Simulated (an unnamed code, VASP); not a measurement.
# AlAs: VASP beside the unnamed code, part 2 of 2

Wanted: the spread between two codes on one cell, functional and k mesh.  The cell comes out of the VASP series on this material, whose earlier steps may have relaxed, scaled or displaced it; both programs get it as it stands.

VASP 6.6.1 and the unnamed code.

So far. Step 4 (Differences): The walks stopped with -0.01 GPa left in the unnamed code and 0.01 GPa in VASP; each walk ends within a tolerance, so the volume difference is uncertain by about these residues over the bulk modulus, most in soft cells.

## 5. The unnamed code: zone-centre phonons, LDA

Level of this step: the unnamed code beside VASP: Kohn-Sham DFT, plane waves, LDA (unnamed code).

Second derivatives magnify differences that forces hide, and they need a tight electronic threshold. The cell compared in this pair holds 44.79 Å³, against 47.10 Å³ for the pair before.

File input.yaml:

```yaml
crystal:
  lattice:
    - [0.0, 2.8188019897, 2.8188019897]
    - [2.8188019897, 0.0, 2.8188019897]
    - [2.8188019897, 2.8188019897, 0.0]
  atoms:
    - { symbol: As, position: [0.75, 0.75, 0.75] }
    - { symbol: Al, position: [0.0, 0.0, 0.0] }
hamiltonian:
  xc: lda
  pseudopotentials: { kind: paw }
kpoints:
  mp_grid: { grid: [10, 10, 10] }
scf:
  occupations: { method: gaussian, width: 0.03 }
phonons:
  method: dfpt
  qpoints: [[0, 0, 0]]
```

The run is started by

```
> dft run input.yaml --threads 4 --pin off --max-ram 9216MiB --backend cpu --events-out ev --progress --plain --runs-dir out
```

Numbers of over 12 decimals in the logs are rounded to 6 here.

The log of the run:

```text
zone centre: on kpoints.mp_grid the ground state, and the responses unless they are solved on pairs of k-points, stand on 102 of the mesh's 1000 k-points, reduced under 8 symmetry operations, with k and −k counted as one. Each operation leaves every solved displacement unchanged or reverses it
[...]
Crystal: 2 atoms, lattice volume = 44.794 Å³
[...]
ASR residual per site (eV/Å²): 2.34e-4 2.06e-5
  Γ frequencies (cm⁻¹): 0.00 0.00 0.00 356.54 356.54 356.54
  non-analytic LO–TO correction: not included (Born effective charges unavailable; polar crystals: no LO–TO splitting at Γ)
--- Phonons (arbitrary-q DFPT): 1 explicit q-point ---
  q = [0, 0, 0] (of the zone-centre solve; hermiticity 5.49e-7, symmetrization 2.61e-13): -0.00 0.00 0.00 356.54 356.54 356.54
  sum rule: each row above includes the acoustic sum rule's correction from the zone centre's row sums; it moved no ω² by more than (0.92 cm⁻¹)²
[key lines of the parts left out:]
SCF converged after 8 iterations
Free energy (F): -5287.491295 eV
Fermi energy:    6.920977 eV
```

Wall time 5.4 s (4 threads of Arm Neoverse V1, shared host); peak memory 0.5 GiB.

## 6. VASP: zone-centre phonons, LDA

The same cell, functional (in two slightly different forms), mesh and smearing now go to VASP, with its own data sets and cutoff.

File INCAR:

```
SYSTEM = AlAs
PREC = Accurate
ENCUT = 450
EDIFF = 1E-08
NELM = 100
ISMEAR = 0
SIGMA = 0.03
LREAL = .FALSE.
ALGO = Normal
GGA = CA
NBANDS = 10
LORBIT = 11
LWAVE = .FALSE.
LCHARG = .FALSE.
KPAR = 8
IBRION = 6
NFREE = 2
POTIM = 0.015
NSW = 1
ISIF = 2
```

File POSCAR:

```
AlAs
1.0
    0.0000000000      2.8188019897      2.8188019897
    2.8188019897      0.0000000000      2.8188019897
    2.8188019897      2.8188019897      0.0000000000
As Al
1 1
Direct
    0.7500000000      0.7500000000      0.7500000000
    0.0000000000      0.0000000000      0.0000000000
```

File KPOINTS:

```
Automatic mesh
0
Gamma
10 10 10
0 0 0
```

PAW data sets: As and Al (LDA family, release 64).

The run is started by

```
> mpirun -np 8 vasp_std
```

The log of the run:

```text
[banner, memory and clock lines left out]
running    8 mpi-ranks, on    1 nodes
[...]
[... a notice as in an earlier step ...]

 LDA part: xc-table for (Slater(with rela. corr.)+CA(PZ))
 , standard interpolation
 POSCAR, INCAR and KPOINTS ok, starting setup
[...]
entering main loop
       N       E                     dE             d eps       ncg     rms          rms(c)
DAV:   1     0.108436817935E+02    0.10844E+02   -0.28427E+03   964   0.530E+02
DAV:   2    -0.100308625911E+02   -0.20875E+02   -0.20063E+02  1194   0.878E+01
DAV:   3    -0.108302326997E+02   -0.79937E+00   -0.79862E+00  1202   0.176E+01
DAV:   4    -0.108352997596E+02   -0.50671E-02   -0.50667E-02  1118   0.165E+00
[...]
DAV:  11    -0.105156875605E+02   -0.12296E-05   -0.25283E-06  1134   0.946E-03    0.620E-03
DAV:  12    -0.105156872161E+02    0.34449E-06   -0.15298E-06  1022   0.503E-03    0.129E-03
DAV:  13    -0.105156872194E+02   -0.33780E-08   -0.41376E-08  1098   0.136E-03
   1 F= -.10515687E+02 E0= -.10515687E+02  d E =-.522969E-15
[... from here on, the cycles between the ionic steps are left out ...]
   2 F= -.10514631E+02 E0= -.10514631E+02  d E =-.205746E-23
   3 F= -.10514631E+02 E0= -.10514631E+02  d E =-.393544E-23
   4 F= -.10514630E+02 E0= -.10514630E+02  d E =-.409175E-23
   5 F= -.10514630E+02 E0= -.10514630E+02  d E =-.210922E-23
 Finite differences progress:
  Degree of freedom:   2/  2
  Displacement:        2/  2
  Total:               4/  4
```

From OUTCAR (step 6):

```text
  Total       -0.0004734      0.0023335      0.0023335      0.0000000      0.1214469      0.0000000
  in kB       -0.0169305      0.0834639      0.0834639      0.0000000      4.3438332      0.0000000
  external PRESSURE =       0.0499991 kB  Pullay stress =       0.0000000 kB

 POSITION                                       TOTAL-FORCE (eV/Angst)
 -----------------------------------------------------------------------------------
      4.22820      4.22820      4.22820        -0.140894     -0.000000     -0.000000
     -0.01500      0.00000      0.00000         0.140894      0.000000      0.000000
 -----------------------------------------------------------------------------------
    total drift:                                0.000036     -0.000000     -0.000000

  FREE ENERGIE OF THE ION-ELECTRON SYSTEM (eV)
  ---------------------------------------------------
  free  energy   TOTEN  =       -10.5146300703 eV

  energy  without entropy=      -10.5146300703  energy(sigma->0) =      -10.51463007

[... 1 part as in an earlier step ...]

[... 2 further parts left out ...]
[key lines of the parts left out:]
E-fermi :   4.1270
```

The last energy, forces, stress and levels in OUTCAR belong to the last displaced cell, not to the cell of POSCAR.

## 7. Side by side

What differs besides the data sets and the points named for the pairs above, as far as they apply: the two LDA forms differ slightly; the unnamed code makes its cores anew for this functional, VASP keeps those of its LDA data sets; VASP uses finite displacements, the unnamed code perturbation theory. Total energies have different zeros and are not compared.

Compared:

| quantity | unnamed code | VASP | difference |
| --- | --- | --- | --- |
| mode 4 to 6 (cm⁻¹) | 356.5 | 358.9 | -0.65 % |

## 8. Further runs

An all-electron run, which needs no data sets, serves as referee.

| run | difference in mode 4 to 6 (%) |
| --- | --- |
| as above | -0.65 |
| unnamed code's all-electron LAPW method | -0.63 |

The further unnamed-code run took 33 s on 4 threads of Arm Neoverse V1, shared host.

## 9. Outcome

```yaml
difference_in_volume_relaxation_of_cell_and_atoms_pbe: -0.19 %
difference_in_mode_4_to_6_zone_centre_phonons_lda: -0.65 %
```

What this shows: The difference in mode 4 to 6 is -0.65 % (zone-centre phonons, LDA), within the 3 % picked in this series as the mark of a large difference. For zone-centre phonons, LDA: no further run halves the difference in mode 4 to 6; only the unnamed code's side was varied. The all-electron run, which needs no data set, lies 0.63 % from VASP and 0.017 % from the unnamed code's PAW result, so it sides with the unnamed code. Differences of this kind measure data sets and numerical settings, not the functional's error against experiment.

[Lines on the potential files, build, host, timing and source positions are cut from VASP's logs without a mark.]

[Logs are printed without paths, hosts, clocks, repeated set-up lines and the standing remarks that a program may print on its own settings, such as how far it seeks lower states.]

[Hosts, paths, dates, database ids (printed as entryN), source tags and the programs' standing remarks are cut or masked in the printed files.]
